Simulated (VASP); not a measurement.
# Y2H2C (P-3m1) in VASP: single point with r2SCAN

Aim: the single point of Y2H2C with r2SCAN.

Program: VASP 6.6.1. These are calculated values, not measurements. Logs are shortened: lines on timing, memory, paths and dates and some standing lists are left out, and cuts for length are marked.

### 1 The cell of the first run

It takes space group P-3m1 (No. 164, trigonal). Conventional cell: a = 3.601 Å, b = 3.601 Å, c = 5.817 Å, α = 90.00°, β = 90.00°, γ = 120.00°. Y (site symmetry 3m) has 4 H at 2.21 to 2.29 Å and 3 C at 2.46 Å within 2.9 Å. Within 2.9 Å of H (site symmetry 3m) lie 4 Y at 2.21 to 2.29 Å and 3 H at 2.42 Å. Within 3.2 Å of C (site symmetry -3m) lie 6 Y at 2.46 Å and 6 H at 3.09 Å.

### 2 Single point, r2SCAN (strain -0.015 along x and y, -0.030 along z)

POSCAR

```
Y2H2C
1.0
    3.6007649482      0.0000000000      0.0000000000
   -1.8003824741      3.1183539182      0.0000000000
    0.0000000000      0.0000000000      5.8173810000
Y H C
2 2 1
Direct
    0.3333333333      0.6666666667      0.2265000000
    0.6666666667      0.3333333333      0.7735000000
    0.3333333333      0.6666666667      0.6070000000
    0.6666666667      0.3333333333      0.3930000000
    0.0000000000      0.0000000000      0.0000000000
```

INCAR.step1

```
ALGO = Normal
EDIFF = 1E-4
ENCUT = 520
GGA = PE
ISMEAR = 0
LASPH = True
LCHARG = False
LREAL = False
LWAVE = True
NBANDS = 22
NELM = 100
PREC = Accurate
SIGMA = 0.15
```

INCAR.step2

```
ALGO = Normal
EDIFF = 1E-7
ENCUT = 520
ISIF = 2
ISMEAR = 0
ISTART = 1
LASPH = True
LCHARG = False
LMIXTAU = True
LREAL = False
LWAVE = False
METAGGA = R2SCAN
NBANDS = 22
NELM = 100
PREC = Accurate
SIGMA = 0.15
```

KPOINTS

```
k-points
0
Gamma
  18 18 8
```

Potentials or basis: VASP PAW PBE potentials, release 64 (Y_sv, H, C).

Started as:

```sh
cat potpaw_PBE.64/Y_sv/POTCAR potpaw_PBE.64/H/POTCAR potpaw_PBE.64/C/POTCAR > POTCAR
cp INCAR.step1 INCAR
mpirun -np 1 vasp_std > vasp.out
cp INCAR.step2 INCAR
mpirun -np 1 vasp_std > vasp.out
```

OUTCAR:

```text
EDIFF = 1E-7
   ENCUT = 520
   ISIF = 2
   ISMEAR = 0
   ISTART = 1
   LASPH = True
   LREAL = False
   METAGGA = R2SCAN
   NELM = 100
   PREC = Accurate

 ion  position               nearest neighbor table
   1  0.333  0.667  0.227-   3 2.21   4 2.29   4 2.29   4 2.29   5 2.46   5 2.46   5 2.46   2 3.36
                             2 3.36   2 3.36   2 3.80   2 3.80   2 3.80
   2  0.667  0.333  0.773-   4 2.21   3 2.29   3 2.29   3 2.29   5 2.46   5 2.46   5 2.46   1 3.36
                             1 3.36   1 3.36   1 3.80   1 3.80   1 3.80
   3  0.333  0.667  0.607-   1 2.21   2 2.29   2 2.29   2 2.29
   4  0.667  0.333  0.393-   2 2.21   1 2.29   1 2.29   1 2.29
   5  0.000  0.000  0.000-   1 2.46   2 2.46   2 2.46   1 2.46   2 2.46   1 2.46

  LATTYP: Found a hexagonal cell.
 ALAT       =     3.6007649482
 C/A-ratio  =     1.6155958758

  Lattice vectors:

 A1 = (   3.6007649482,   0.0000000000,   0.0000000000)
 A2 = (  -1.8003824741,   3.1183539182,   0.0000000000)
 A3 = (   0.0000000000,   0.0000000000,   5.8173810000)

Analysis of symmetry for initial positions (statically):
=====================================================================
 Subroutine PRICEL returns:
 Original cell was already a primitive cell.

 Routine SETGRP: Setting up the symmetry group for a
 hexagonal supercell.

 Subroutine GETGRP returns: Found 12 space group operations
 (whereof 12 operations were pure point group operations)
 out of a pool of 24 trial point group operations.

The static configuration has the point symmetry D_3d.

Analysis of symmetry for dynamics (positions and initial velocities):
=====================================================================
 Subroutine PRICEL returns:
 Original cell was already a primitive cell.

 Routine SETGRP: Setting up the symmetry group for a
 hexagonal supercell.

 Subroutine GETGRP returns: Found 12 space group operations
 (whereof 12 operations were pure point group operations)
 out of a pool of 24 trial point group operations.

The dynamic configuration has the point symmetry D_3d.

 Subroutine INISYM returns: Found 12 space group operations
 (whereof 12 operations are pure point group operations),
 and found     1 'primitive' translations

----------------------------------------------------------------------------------------

                                     Primitive cell

  volume of cell :      65.3202

  direct lattice vectors                    reciprocal lattice vectors
     3.600764948  0.000000000  0.000000000     0.277718767  0.160341005  0.000000000
    -1.800382474  3.118353918  0.000000000     0.000000000  0.320682009  0.000000000
     0.000000000  0.000000000  5.817381000     0.000000000  0.000000000  0.171898660

  length of vectors
     3.600764948  3.600764948  5.817381000     0.320682009  0.320682009  0.171898660

  position of ions in fractional coordinates (direct lattice)
     0.333333333  0.666666667  0.226500000
     0.666666667  0.333333333  0.773500000
     0.333333333  0.666666667  0.607000000
     0.666666667  0.333333333  0.393000000
     0.000000000  0.000000000  0.000000000

  ion indices of the primitive-cell ions
   primitive index   ion index
                 1           1
                 2           2
                 3           3
                 4           4
                 5           5

----------------------------------------------------------------------------------------

 KPOINTS: k-points

Automatic generation of k-mesh.
 Grid dimensions read from file:
 generate k-points for:   18   18    8

 Generating k-lattice:

  Cartesian coordinates                     Fractional coordinates (reciprocal lattice)
     0.015428820  0.008907834  0.000000000     0.055555556  0.000000000  0.000000000
     0.000000000  0.017815667  0.000000000     0.000000000  0.055555556  0.000000000
     0.000000000  0.000000000  0.021487333     0.000000000  0.000000000  0.125000000

  Length of vectors
     0.017815667  0.017815667  0.021487333

  Shift w.r.t. Gamma in fractional coordinates (k-lattice)
     0.000000000  0.000000000  0.000000000

 Subroutine IBZKPT returns following result:
 ===========================================

 Found    266 irreducible k-points:

 Following reciprocal coordinates:
            Coordinates               Weight
  0.000000  0.000000  0.000000      1.000000
  0.055556  0.000000  0.000000      6.000000
  0.111111  0.000000  0.000000      6.000000
  0.166667  0.000000  0.000000      6.000000
  0.222222  0.000000  0.000000      6.000000
  0.277778  0.000000  0.000000      6.000000
[... 16 lines left out ...]
  0.333333  0.111111  0.000000     12.000000
  0.388889  0.111111  0.000000     12.000000
 [... further k-points ...]
   k-points           NKPTS =    266   k-points in BZ     NKDIM =    266   number of bands    NBANDS=     22
   number of dos      NEDOS =    301   number of ions     NIONS =      5
   total plane-waves  NPLWV =  37632
   dimension x,y,z NGX =    28 NGY =   28 NGZ =   48
   dimension x,y,z NGXF=    56 NGYF=   56 NGZF=   96
   ions per type =               2   2   1
   NGX,Y,Z   is equivalent  to a cutoff of  12.93, 12.93, 13.72 a.u.
   NGXF,Y,Z  is equivalent  to a cutoff of  25.85, 25.85, 27.43 a.u.
 SYSTEM =  unknown system
   PREC   = accura    normal or accurate (medium, high low for compatibility)
   ISTART =      1    job   : 0-new  1-cont  2-samecut
   ICHARG =      0    charge: 1-file 2-atom 10-const
   ISPIN  =      1    spin polarized calculation?
   LNONCOLLINEAR =      F non collinear calculations
   LSORBIT =      F    spin-orbit coupling
   LASPH  =      T    aspherical Exc in radial PAW
   ENCUT  =  520.0 eV  38.22 Ry    6.18 a.u.   6.70  6.70 10.82*2*pi/ulx,y,z
   NELM   =    100;   NELMIN=  2; NELMDL=  0     # of ELM steps
   EDIFF  = 0.1E-06   stopping-criterion for ELM
   LREAL  =      F    real-space projection
   EDIFFG = 0.1E-05   stopping-criterion for IOM
   NSW    =      0    number of steps for IOM
   IBRION =     -1    ionic relax: 0-MD 1-quasi-New 2-CG
   NFREE  =      0    steps in history (QN), initial steepest desc. (CG)
   ISIF   =      2    stress and relaxation
   ISYM   =      2    0-nonsym 1-usesym 2-fastsym
   POTIM  = 0.5000    time-step for ionic-motion
   TEBEG  =    0.0;   TEEND  =   0.0 temperature during run
   PSTRESS=    0.0 pullay stress
   NELECT =      28.0000    total number of electrons
   NUPDOWN=      -1.0000    fix difference up-down
   EMIN   =  10.00;   EMAX   =-10.00  energy-range for DOS
   EFERMI =   0.00;   METHOD = LEGACY
   ISMEAR =     0;   SIGMA  =   0.15  broadening in eV -4-tet -1-fermi 0-gaus
   EFERMI_NEDOS =   21; number of points for ismear=-14 and -15
   IALGO  =     38    algorithm
   IMIX   =      4    mixing-type and parameters
     AMIX     =   0.40;   BMIX     =  1.00
     AMIX_MAG =   1.60;   BMIX_MAG =  1.00
  volume/ion in A,a.u.               =      13.06        88.16
  Fermi-wavevector in a.u.,A,eV,Ry     =   1.234369  2.332619 20.730740  1.523666
  Thomas-Fermi vector in A             =   2.369062
   LORBIT       =      0    0 simple, 1 ext, 2 COOP (PROOUT), +10 PAW based schemes
   METAGGA = R2SCAN    functional components
   LHFCALC =     F    Hartree Fock is set to
   AEXX    =    0.0000 exact exchange contribution
   IVDW    =     0    specifies the selected vdW correction
   LEPSILON=     F    determine dielectric tensor
   LRPA    =     F    only Hartree local field effects (RPA)
 non-spin polarized calculation
 Gauss-broadening in eV      SIGMA  =   0.15
  energy-cutoff  :      520.00
  volume of cell :       65.32
 maximum number of plane-waves:      1785
 NGX is ok and might be reduce to    28
   NGX = 13   NGY = 13   NGZ = 21

 number of electron      28.0000000 magnetization

 Free energy of the ion-electron system (eV)
  ---------------------------------------------------
  ext. energy  EPLUGINS =         0.00000000
  ---------------------------------------------------
  free energy    TOTEN  =       -60.78380806 eV

  energy without entropy =      -60.78027029  energy(sigma->0) =      -60.78203918

 E-fermi :   3.4783     XC(G=0): -10.9606

 val. band max:        3.4479355057   @ k =   0.1111   0.0000   0.0000
 cond. band min:       3.4837575758   @ k =   0.4444   0.1111   0.0000
 fundamental gap:      0.0358220702
 Fermi energy:         3.4783423299

 k-point     1 :       0.0000    0.0000    0.0000
  band No.  band energies     occupation
      1     -39.2872      2.00000
      2     -39.1849      2.00000
      3     -19.1758      2.00000
      4     -18.4644      2.00000
      5     -18.4644      2.00000
      6     -18.3711      2.00000
[... 14 lines left out ...]
     21       8.5101      0.00000
     22       9.9880      0.00000

 k-point     2 :       0.0556    0.0000    0.0000
  band No.  band energies     occupation
      1     -39.2850      2.00000
      2     -39.1841      2.00000
      3     -19.1680      2.00000
      4     -18.4839      2.00000
      5     -18.4708      2.00000
      6     -18.3876      2.00000
[... 14 lines left out ...]
     21       8.6782      0.00000
     22      10.2788      0.00000

 k-point     3 :       0.1111    0.0000    0.0000
  band No.  band energies     occupation
      1     -39.2786      2.00000
      2     -39.1818      2.00000
      3     -19.1456      2.00000
      4     -18.5381      2.00000
      5     -18.4884      2.00000
      6     -18.4342      2.00000
[... 14 lines left out ...]
     21       9.0474      0.00000
     22      10.7212      0.00000

 k-point     4 :       0.1667    0.0000    0.0000
  band No.  band energies     occupation
      1     -39.2687      2.00000
      2     -39.1785      2.00000
      3     -19.1106      2.00000
      4     -18.6186      2.00000
      5     -18.5136      2.00000
      6     -18.5024      2.00000
[... 14 lines left out ...]
     21       9.4613      0.00000
     22      10.7256      0.00000

 k-point     5 :       0.2222    0.0000    0.0000
  band No.  band energies     occupation
      1     -39.2561      2.00000
      2     -39.1749      2.00000
      3     -19.0672      2.00000
      4     -18.7149      2.00000
      5     -18.5811      2.00000
      6     -18.5426      2.00000
[... 14 lines left out ...]
     21      10.3366      0.00000
     22      10.5472      0.00000

 k-point     6 :       0.2778    0.0000    0.0000
  band No.  band energies     occupation
      1     -39.2421      2.00000
      2     -39.1715      2.00000
      3     -19.0233      2.00000
      4     -18.8118      2.00000
      5     -18.6583      2.00000
      6     -18.5720      2.00000
[... 14 lines left out ...]
     21      10.3586      0.00000
     22      11.0135      0.00000

 k-point     7 :       0.3333    0.0000    0.0000
  band No.  band energies     occupation
      1     -39.2281      2.00000
      2     -39.1693      2.00000
      3     -19.0007      2.00000
      4     -18.8845      2.00000
      5     -18.7199      2.00000
      6     -18.5986      2.00000
[... 324 lines left out ...]
      6     -18.5147      2.00000
[... 14 lines left out ...]
     21      10.4787      0.00000
     22      10.7648      0.00000

 k-point    21 :       0.2222    0.1111    0.0000
  band No.  band energies     occupation
      1     -39.2377      2.00000
      2     -39.1707      2.00000
      3     -19.0097      2.00000
      4     -18.8029      2.00000
      5     -18.7142      2.00000
      6     -18.5589      2.00000
[... 14 lines left out ...]
     21      10.6224      0.00000
     22      10.7997      0.00000

 k-point    22 :       0.2778    0.1111    0.0000
  band No.  band energies     occupation
      1     -39.2241      2.00000
      2     -39.1688      2.00000
      3     -18.9905      2.00000
      4     -18.8692      2.00000
      5     -18.7474      2.00000
      6     -18.6033      2.00000
[... 14 lines left out ...]
     21      10.4356      0.00000
     22      10.8979      0.00000

 k-point    23 :       0.3333    0.1111    0.0000
  band No.  band energies     occupation
      1     -39.2120      2.00000
      2     -39.1685      2.00000
      3     -19.0154      2.00000
      4     -18.8930      2.00000
      5     -18.7527      2.00000
      6     -18.6411      2.00000
[... 14 lines left out ...]
     21      10.1217      0.00000
     22      10.7357      0.00000

 k-point    24 :       0.3889    0.1111    0.0000
  band No.  band energies     occupation
      1     -39.2029      2.00000
      2     -39.1693      2.00000
      3     -19.0492      2.00000
      4     -18.9022      2.00000
      5     -18.7343      2.00000
      6     -18.6688      2.00000
[... 14 lines left out ...]
     21      10.0251      0.00000
     22      10.6137      0.00000

 [... further k-points ...]
[... 5 lines left out ...]
  --------------------------------------------------------------------------------------
  -------------------------------------------------------------------------------------
  Total        2.8803571      2.8803571      3.7911263      0.0000000     -0.0000000     -0.0000000
  in kB       70.6495224     70.6495224     92.9889076      0.0000000     -0.0000000     -0.0000000
  external PRESSURE =      78.0959841 kB  Pullay stress =       0.0000000 kB

 VOLUME and BASIS-vectors are now :
 -----------------------------------------------------------------------------
  energy-cutoff  :      520.00
  volume of cell :       65.32
      direct lattice vectors                 reciprocal lattice vectors
     3.600764948  0.000000000  0.000000000     0.277718767  0.160341005  0.000000000
    -1.800382474  3.118353918  0.000000000     0.000000000  0.320682009  0.000000000
     0.000000000  0.000000000  5.817381000     0.000000000  0.000000000  0.171898660

 POSITION                                       TOTAL-FORCE (eV/Angst)
 -----------------------------------------------------------------------------------
     -0.00000      2.07890      1.31764        -0.000000      0.000000      0.252036
      1.80038      1.03945      4.49974         0.000000     -0.000000     -0.252036
     -0.00000      2.07890      3.53115        -0.000000      0.000000      0.127858
      1.80038      1.03945      2.28623        -0.000000     -0.000000     -0.127858
      0.00000      0.00000      0.00000        -0.000000      0.000000      0.000000
 -----------------------------------------------------------------------------------
    total drift:                                0.000000     -0.000000      0.000000

  FREE ENERGIE OF THE ION-ELECTRON SYSTEM (eV)
  ---------------------------------------------------
  free  energy   TOTEN  =       -60.7838080625 eV

  energy  without entropy=      -60.7802702877  energy(sigma->0) =      -60.78203918
```

It took 23 min on 1 thread of Intel Xeon 6975P-C, shared host; peak memory 0.51 GiB.

Results:

| Quantity | Value |
| --- | --- |
| Free energy | -60.7838 eV |
| Pressure | 7.8 GPa |
| Largest force | 0.252 eV/Å |
| Band gap on the k mesh | zero (band 14 reaches 4.10 eV, above the bottom of band 15 at 3.38 eV) |

Forces on the atoms (eV/Å):
```
Y    0.000  0.000  0.252
Y    0.000  0.000 -0.252
H    0.000  0.000  0.128
H    0.000  0.000 -0.128
C    0.000  0.000  0.000
```

Caveat: the cell differs from its parent crystal (strain -0.015 along x and y, -0.030 along z); the PAW data sets were made with another functional, which shifts forces and pressure a little.
